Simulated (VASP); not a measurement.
# Sr2CdPt2 (Immm) in VASP: further runs

Sr2CdPt2 is run at these levels: PBEsol; tasks: single point.

All numbers are computed with VASP 6.6.1; they aren't measurements. Logs are shortened: lines on timing, memory, paths and dates and some standing lists are left out, and cuts for length are marked.

## 1. The cell of the first run

It takes space group Immm (No. 71, orthorhombic). The conventional cell has a = 4.560 Å, b = 5.935 Å, c = 9.187 Å, α = 90.00°, β = 90.00°, γ = 90.00°. Sr (site symmetry mm2) has 6 Pt at 3.19 to 3.23 Å and 4 Cd at 3.49 to 3.58 Å and 5 Sr at 3.67 to 3.85 Å within 4.2 Å. Within 3.7 Å of Cd (site symmetry mmm) lie 4 Pt at 2.79 Å and 8 Sr at 3.49 to 3.58 Å. Within 3.6 Å of Pt (site symmetry m2m) lie 2 Pt at 2.73 to 3.20 Å and 2 Cd at 2.79 Å and 6 Sr at 3.19 to 3.23 Å.

## 2. Single point, PBEsol

INCAR

```
ALGO     = Fast           # electronic algorithm
EDIFF    = 1E-7           # SCF threshold, eV
ENCUT    = 520            # plane-wave cutoff, eV
GGA      = PS             # functional
ISIF     = 2              # what is computed and relaxed
ISMEAR   = 0              # smearing method
LASPH    = True           # aspherical terms in the spheres
LCHARG   = False          # write CHGCAR
LREAL    = False          # projectors in reciprocal space
LWAVE    = False          # write WAVECAR
NBANDS   = 34             # bands
NELM     = 60             # most SCF steps
PREC     = Accurate       # precision mode
SIGMA    = 0.1            # smearing width, eV
```

KPOINTS

```
k-points
0
Gamma
  10 10 10
```

POSCAR

```
Sr2CdPt2
1.0
   -2.2798000000      2.9675500000      4.5937000000
    2.2798000000     -2.9675500000      4.5937000000
    2.2798000000      2.9675500000     -4.5937000000
Sr Cd Pt
2 1 2
Direct
    0.6999500000      0.1999500000      0.5000000000
    0.3000500000      0.8000500000      0.5000000000
    0.0000000000      0.0000000000      0.0000000000
    0.7303400000      0.5000000000      0.2303400000
    0.2696600000      0.5000000000      0.7696600000
```

Potentials or basis: VASP PAW PBE potentials, release 64 (Sr_sv, Cd, Pt).

Started as:

```sh
$ cat potpaw_PBE.64/Sr_sv/POTCAR potpaw_PBE.64/Cd/POTCAR potpaw_PBE.64/Pt/POTCAR > POTCAR
$ mpirun -np 1 vasp_std > vasp.out
```

OUTCAR:

```text
EDIFF = 1E-7
   ENCUT = 520
   GGA = PS
   ISIF = 2
   ISMEAR = 0
   LASPH = True
   LREAL = False
   NELM = 60
   PREC = Accurate

 ion  position               nearest neighbor table
   1  0.700  0.200  0.500-   5 3.19   4 3.19   4 3.23   5 3.23   4 3.23   5 3.23   3 3.49   3 3.49
                             3 3.58   3 3.58   2 3.67   2 3.85   2 3.85   2 3.85   2 3.85
   2  0.300  0.800  0.500-   5 3.19   4 3.19   4 3.23   4 3.23   5 3.23   5 3.23   3 3.49   3 3.49
                             3 3.58   3 3.58   1 3.67   1 3.85   1 3.85   1 3.85   1 3.85
   3  0.000  0.000  0.000-   5 2.79   4 2.79   5 2.79   4 2.79   2 3.49   1 3.49   1 3.49   2 3.49
                             2 3.58   1 3.58   1 3.58   2 3.58
   4  0.730  0.500  0.230-   5 2.73   3 2.79   3 2.79   2 3.19   1 3.19   5 3.20   1 3.23   1 3.23
                             2 3.23   2 3.23
   5  0.270  0.500  0.770-   4 2.73   3 2.79   3 2.79   2 3.19   1 3.19   4 3.20   2 3.23   1 3.23
                             2 3.23   1 3.23

  LATTYP: Found a body centered orthorhombic cell.
 ALAT       =     4.5596000000
 B/A-ratio  =     1.3016711992
 C/A-ratio  =     2.0149574524

  Lattice vectors:

 A1 = (  -2.2798000000,   2.9675500000,   4.5937000000)
 A2 = (   2.2798000000,  -2.9675500000,   4.5937000000)
 A3 = (   2.2798000000,   2.9675500000,  -4.5937000000)

Analysis of symmetry for initial positions (statically):
=====================================================================
 Subroutine PRICEL returns:
 Original cell was already a primitive cell.

 Routine SETGRP: Setting up the symmetry group for a
 body centered orthorhombic supercell.

 Subroutine GETGRP returns: Found  8 space group operations
 (whereof  8 operations were pure point group operations)
 out of a pool of  8 trial point group operations.

The static configuration has the point symmetry D_2h.

Analysis of symmetry for dynamics (positions and initial velocities):
=====================================================================
 Subroutine PRICEL returns:
 Original cell was already a primitive cell.

 Routine SETGRP: Setting up the symmetry group for a
 body centered orthorhombic supercell.

 Subroutine GETGRP returns: Found  8 space group operations
 (whereof  8 operations were pure point group operations)
 out of a pool of  8 trial point group operations.

The dynamic configuration has the point symmetry D_2h.

 Subroutine INISYM returns: Found  8 space group operations
 (whereof  8 operations are pure point group operations),
 and found     1 'primitive' translations

----------------------------------------------------------------------------------------

                                     Primitive cell

  volume of cell :     124.3132

  direct lattice vectors                    reciprocal lattice vectors
    -2.279800000  2.967550000  4.593700000     0.000000000  0.168489158  0.108844722
     2.279800000 -2.967550000  4.593700000     0.219317484  0.000000000  0.108844722
     2.279800000  2.967550000 -4.593700000     0.219317484  0.168489158  0.000000000

  length of vectors
     5.925024956  5.925024956  5.925024956     0.200588559  0.244841443  0.276566005

  position of ions in fractional coordinates (direct lattice)
     0.699950000  0.199950000  0.500000000
     0.300050000  0.800050000  0.500000000
     0.000000000  0.000000000  0.000000000
     0.730340000  0.500000000  0.230340000
     0.269660000  0.500000000  0.769660000

  ion indices of the primitive-cell ions
   primitive index   ion index
                 1           1
                 2           2
                 3           3
                 4           4
                 5           5

----------------------------------------------------------------------------------------

 KPOINTS: k-points

Automatic generation of k-mesh.
 Grid dimensions read from file:
 generate k-points for:   10   10   10

 Generating k-lattice:

  Cartesian coordinates                     Fractional coordinates (reciprocal lattice)
     0.000000000  0.016848916  0.010884472     0.100000000 -0.000000000  0.000000000
     0.021931748  0.000000000  0.010884472    -0.000000000  0.100000000  0.000000000
     0.021931748  0.016848916  0.000000000     0.000000000 -0.000000000  0.100000000

  Length of vectors
     0.020058856  0.024484144  0.027656600

  Shift w.r.t. Gamma in fractional coordinates (k-lattice)
     0.000000000  0.000000000  0.000000000

 Subroutine IBZKPT returns following result:
 ===========================================

 Found    171 irreducible k-points:

 Following reciprocal coordinates:
            Coordinates               Weight
  0.000000  0.000000  0.000000      1.000000
  0.100000  0.000000 -0.000000      4.000000
  0.200000  0.000000 -0.000000      4.000000
  0.300000 -0.000000  0.000000      4.000000
  0.400000  0.000000 -0.000000      4.000000
  0.500000 -0.000000  0.000000      2.000000
[... 16 lines left out ...]
 -0.400000  0.200000 -0.000000      8.000000
 -0.300000  0.200000 -0.000000      8.000000
 [... further k-points ...]
   k-points           NKPTS =    171   k-points in BZ     NKDIM =    171   number of bands    NBANDS=     34
   number of dos      NEDOS =    301   number of ions     NIONS =      5
   total plane-waves  NPLWV = 110592
   dimension x,y,z NGX =    48 NGY =   48 NGZ =   48
   dimension x,y,z NGXF=    96 NGYF=   96 NGZF=   96
   ions per type =               2   1   2
   NGX,Y,Z   is equivalent  to a cutoff of  13.47, 13.47, 13.47 a.u.
   NGXF,Y,Z  is equivalent  to a cutoff of  26.94, 26.94, 26.94 a.u.
 SYSTEM =  unknown system
   PREC   = accura    normal or accurate (medium, high low for compatibility)
   ISTART =      0    job   : 0-new  1-cont  2-samecut
   ICHARG =      2    charge: 1-file 2-atom 10-const
   ISPIN  =      1    spin polarized calculation?
   LNONCOLLINEAR =      F non collinear calculations
   LSORBIT =      F    spin-orbit coupling
   LASPH  =      T    aspherical Exc in radial PAW
   ENCUT  =  520.0 eV  38.22 Ry    6.18 a.u.  11.02 11.02 11.02*2*pi/ulx,y,z
   NELM   =     60;   NELMIN=  2; NELMDL= -5     # of ELM steps
   EDIFF  = 0.1E-06   stopping-criterion for ELM
   LREAL  =      F    real-space projection
   EDIFFG = 0.1E-05   stopping-criterion for IOM
   NSW    =      0    number of steps for IOM
   IBRION =     -1    ionic relax: 0-MD 1-quasi-New 2-CG
   NFREE  =      0    steps in history (QN), initial steepest desc. (CG)
   ISIF   =      2    stress and relaxation
   ISYM   =      2    0-nonsym 1-usesym 2-fastsym
   POTIM  = 0.5000    time-step for ionic-motion
   TEBEG  =    0.0;   TEEND  =   0.0 temperature during run
   PSTRESS=    0.0 pullay stress
   NELECT =      52.0000    total number of electrons
   NUPDOWN=      -1.0000    fix difference up-down
   EMIN   =  10.00;   EMAX   =-10.00  energy-range for DOS
   EFERMI =   0.00;   METHOD = LEGACY
   ISMEAR =     0;   SIGMA  =   0.10  broadening in eV -4-tet -1-fermi 0-gaus
   EFERMI_NEDOS =   21; number of points for ismear=-14 and -15
   IALGO  =     68    algorithm
   IMIX   =      4    mixing-type and parameters
     AMIX     =   0.40;   BMIX     =  1.00
     AMIX_MAG =   1.60;   BMIX_MAG =  1.00
  volume/ion in A,a.u.               =      24.86       167.78
  Fermi-wavevector in a.u.,A,eV,Ry     =   1.224344  2.313675 20.395383  1.499018
  Thomas-Fermi vector in A             =   2.359422
   LORBIT       =      0    0 simple, 1 ext, 2 COOP (PROOUT), +10 PAW based schemes
   GGA     = PS    functional components
   LHFCALC =     F    Hartree Fock is set to
   AEXX    =    0.0000 exact exchange contribution
   IVDW    =     0    specifies the selected vdW correction
   LEPSILON=     F    determine dielectric tensor
   LRPA    =     F    only Hartree local field effects (RPA)
 non-spin polarized calculation
 RMM-DIIS sequential band-by-band and
 Gauss-broadening in eV      SIGMA  =   0.10
  energy-cutoff  :      520.00
  volume of cell :      124.31
 maximum number of plane-waves:      3372
 NGX is ok and might be reduce to    48
   NGX = 23   NGY = 23   NGZ = 23

 number of electron      52.0000003 magnetization

 Free energy of the ion-electron system (eV)
  ---------------------------------------------------
  ext. energy  EPLUGINS =         0.00000000
  ---------------------------------------------------
  free energy    TOTEN  =       -22.27578005 eV

  energy without entropy =      -22.26392336  energy(sigma->0) =      -22.26985170

 E-fermi :   4.4806     XC(G=0): -10.4219

 val. band max:        4.4630161506   @ k =   0.2000  -0.2000   0.2000
 cond. band min:       4.4912912584   @ k =   0.4000   0.2000   0.1000
 fundamental gap:      0.0282751079
 Fermi energy:         4.4806234745

 k-point     1 :       0.0000    0.0000    0.0000
  band No.  band energies     occupation
      1     -30.6738      2.00000
      2     -30.6163      2.00000
      3     -12.9755      2.00000
      4     -12.8205      2.00000
      5     -12.7983      2.00000
      6     -12.6668      2.00000
[... 26 lines left out ...]
     33       9.1114      0.00000
     34       9.7110      0.00000

 k-point     2 :       0.1000    0.0000   -0.0000
  band No.  band energies     occupation
      1     -30.6725      2.00000
      2     -30.6176      2.00000
      3     -12.9699      2.00000
      4     -12.8254      2.00000
      5     -12.7946      2.00000
      6     -12.6733      2.00000
[... 26 lines left out ...]
     33       9.0940      0.00000
     34       9.5457      0.00000

 k-point     3 :       0.2000    0.0000   -0.0000
  band No.  band energies     occupation
      1     -30.6687      2.00000
      2     -30.6211      2.00000
      3     -12.9538      2.00000
      4     -12.8374      2.00000
      5     -12.7837      2.00000
      6     -12.6939      2.00000
[... 26 lines left out ...]
     33       8.9855      0.00000
     34       9.0227      0.00000

 k-point     4 :       0.3000   -0.0000    0.0000
  band No.  band energies     occupation
      1     -30.6631      2.00000
      2     -30.6265      2.00000
      3     -12.9303      2.00000
      4     -12.8516      2.00000
      5     -12.7672      2.00000
      6     -12.7245      2.00000
[... 26 lines left out ...]
     33       8.6234      0.00000
     34       8.8763      0.00000

 k-point     5 :       0.4000    0.0000   -0.0000
  band No.  band energies     occupation
      1     -30.6568      2.00000
      2     -30.6326      2.00000
      3     -12.9043      2.00000
      4     -12.8646      2.00000
      5     -12.7544      2.00000
      6     -12.7476      2.00000
[... 621 lines left out ...]
 k-point    22 :       0.5000    0.2000    0.0000
  band No.  band energies     occupation
      1     -30.6525      2.00000
      2     -30.6353      2.00000
      3     -12.9249      2.00000
      4     -12.8899      2.00000
      5     -12.8286      2.00000
      6     -12.6863      2.00000
[... 26 lines left out ...]
     33       8.6334      0.00000
     34       9.2143      0.00000

 k-point    23 :      -0.4000    0.2000   -0.0000
  band No.  band energies     occupation
      1     -30.6570      2.00000
      2     -30.6310      2.00000
      3     -12.9126      2.00000
      4     -12.9000      2.00000
      5     -12.8117      2.00000
      6     -12.7083      2.00000
[... 26 lines left out ...]
     33       8.7056      0.00000
     34       9.2861      0.00000

 k-point    24 :      -0.3000    0.2000   -0.0000
  band No.  band energies     occupation
      1     -30.6620      2.00000
      2     -30.6261      2.00000
      3     -12.9290      2.00000
      4     -12.8727      2.00000
      5     -12.7862      2.00000
      6     -12.7414      2.00000
[... 26 lines left out ...]
     33       9.1450      0.00000
     34       9.3896      0.00000

 [... further k-points ...]

------------------------ aborting loop because EDIFF is reached ----------------------------------------

  FORCE on cell =-STRESS in cart. coord.  units (eV):
  Direction    XX          YY          ZZ          XY          YZ          ZX
  --------------------------------------------------------------------------------------
  -------------------------------------------------------------------------------------
  Total       -1.3009912     -1.6542584     -1.2380722      0.0000000      0.0000000      0.0000000
  in kB      -16.7674690    -21.3204568    -15.9565548      0.0000000      0.0000000      0.0000000
  external PRESSURE =     -18.0148268 kB  Pullay stress =       0.0000000 kB

 VOLUME and BASIS-vectors are now :
 -----------------------------------------------------------------------------
  energy-cutoff  :      520.00
  volume of cell :      124.31
      direct lattice vectors                 reciprocal lattice vectors
    -2.279800000  2.967550000  4.593700000     0.000000000  0.168489158  0.108844722
     2.279800000 -2.967550000  4.593700000     0.219317484  0.000000000  0.108844722
     2.279800000  2.967550000 -4.593700000     0.219317484  0.168489158  0.000000000

 POSITION                                       TOTAL-FORCE (eV/Angst)
 -----------------------------------------------------------------------------------
      0.00000      2.96755      1.83702        -0.000000      0.000000     -0.022037
      2.27980     -0.00000      2.75668        -0.000000      0.000000      0.022037
      0.00000      0.00000      0.00000         0.000000      0.000000      0.000000
      0.00000      1.36709      4.59370         0.000000     -0.126244     -0.000000
      2.27980      1.60046      0.00000         0.000000      0.126244     -0.000000
 -----------------------------------------------------------------------------------
    total drift:                               -0.000000      0.000000     -0.000000

  FREE ENERGIE OF THE ION-ELECTRON SYSTEM (eV)
  ---------------------------------------------------
  free  energy   TOTEN  =       -22.2757800491 eV

  energy  without entropy=      -22.2639233571  energy(sigma->0) =      -22.26985170
```

Wall time 21 min (1 thread of AMD EPYC 9R45 (Zen 5), shared host); peak memory 0.82 GiB.

Results:

- Free energy: -22.2758 eV
- Pressure: -1.8 GPa
- Largest force: 0.126 eV/Å
- Band gap on the k mesh: zero (bands 26 and 27 overlap by 1.30 eV)

Forces in eV/Å, atoms in the order of the input:
```
Sr   0.000  0.000 -0.022
Sr   0.000  0.000  0.022
Cd   0.000  0.000  0.000
Pt   0.000 -0.126  0.000
Pt   0.000  0.126  0.000
```

Caveat: the PAW data sets were made with another functional, which shifts forces and pressure a little; spin-orbit coupling is left out, which moves the levels of the heavy elements.

## 3. Single point, PBEsol

INCAR

```
SYSTEM = Sr2CdPt2
PREC = Accurate
ENCUT = 520
EDIFF = 1E-6
ISMEAR = 0
SIGMA = 0.1
LREAL = .False.
LASPH = .True.
NELM = 60
ALGO = Fast
ISIF = 2
LWAVE = .False.
LCHARG = .False.
GGA = PS
NBANDS = 34
```

KPOINTS

```
Automatic mesh
0
Gamma
  10 10 10
  0 0 0
```

POSCAR

```
Sr2CdPt2
1.0
   -2.2798000000      2.9675500000      4.5937000000
    2.2798000000     -2.9675500000      4.5937000000
    2.2798000000      2.9675500000     -4.5937000000
Sr Cd Pt
2 1 2
Direct
    0.7000339130      0.2000339130      0.5000000000
    0.2999660870      0.7999660870      0.5000000000
    0.0000000000      0.0000000000      0.0000000000
    0.7283158798      0.5000000000      0.2283158798
    0.2716841202      0.5000000000      0.7716841202
```

Potentials or basis: VASP PAW PBE potentials, release 64 (Sr_sv, Cd, Pt).

Started as:

```sh
$ cat potpaw_PBE.64/Sr_sv/POTCAR potpaw_PBE.64/Cd/POTCAR potpaw_PBE.64/Pt/POTCAR > POTCAR
$ mpirun -np 1 vasp_std > vasp.out
```

Wall time 20 min (1 thread of AMD EPYC 9R45 (Zen 5), shared host); peak memory 0.82 GiB.

The run converged. Its results:

| Property | Result |
| --- | --- |
| Free energy | -22.2777 eV |
| Pressure | -1.8 GPa |
| Largest force | 0.038 eV/Å |
| Band gap on the k mesh | zero (bands 26 and 27 overlap by 1.27 eV) |

Forces in eV/Å, atoms in the order of the input:
```
Sr   0.000  0.000 -0.002
Sr   0.000  0.000  0.002
Cd   0.000  0.000  0.000
Pt   0.000 -0.038  0.000
Pt   0.000  0.038  0.000
```

Stress tensor (GPa, compression positive):
```
-1.78  0.00  0.00
 0.00 -1.92  0.00
 0.00  0.00 -1.58
```

Levels at points of the mesh, in eV from the Fermi level:
| k point | band 22 | band 23 | band 24 | band 25 | band 26 | band 27 | band 28 | band 29 | band 30 | band 31 |
| --- | --- | --- | --- | --- | --- | --- | --- | --- | --- | --- |
| (0.00, 0.00, 0.00) | -2.36 | -1.49 | -1.25 | -0.07 | 0.44 | 0.61 | 1.01 | 1.08 | 1.83 | 1.90 |
| (0.50, 0.00, 0.00) | -2.52 | -2.50 | -2.43 | -2.25 | 0.08 | 0.61 | 1.76 | 2.16 | 2.91 | 3.15 |
| (0.00, 0.50, 0.00) | -2.35 | -1.81 | -1.76 | -1.50 | 0.33 | 0.46 | 0.84 | 1.35 | 1.38 | 1.62 |
| (0.50, 0.50, 0.00) | -2.63 | -2.32 | -2.17 | -2.15 | -0.67 | -0.50 | 0.93 | 0.96 | 2.29 | 2.68 |
| (0.50, 0.50, 0.50) | -2.64 | -2.46 | -1.65 | -1.44 | -1.27 | 1.23 | 1.73 | 2.69 | 2.84 | 3.62 |

Caveat: the PAW data sets were made with another functional, which shifts forces and pressure a little; spin-orbit coupling is left out, which moves the levels of the heavy elements.

The gap in the log of VASP goes by the Fermi energy; the results here count the filled bands.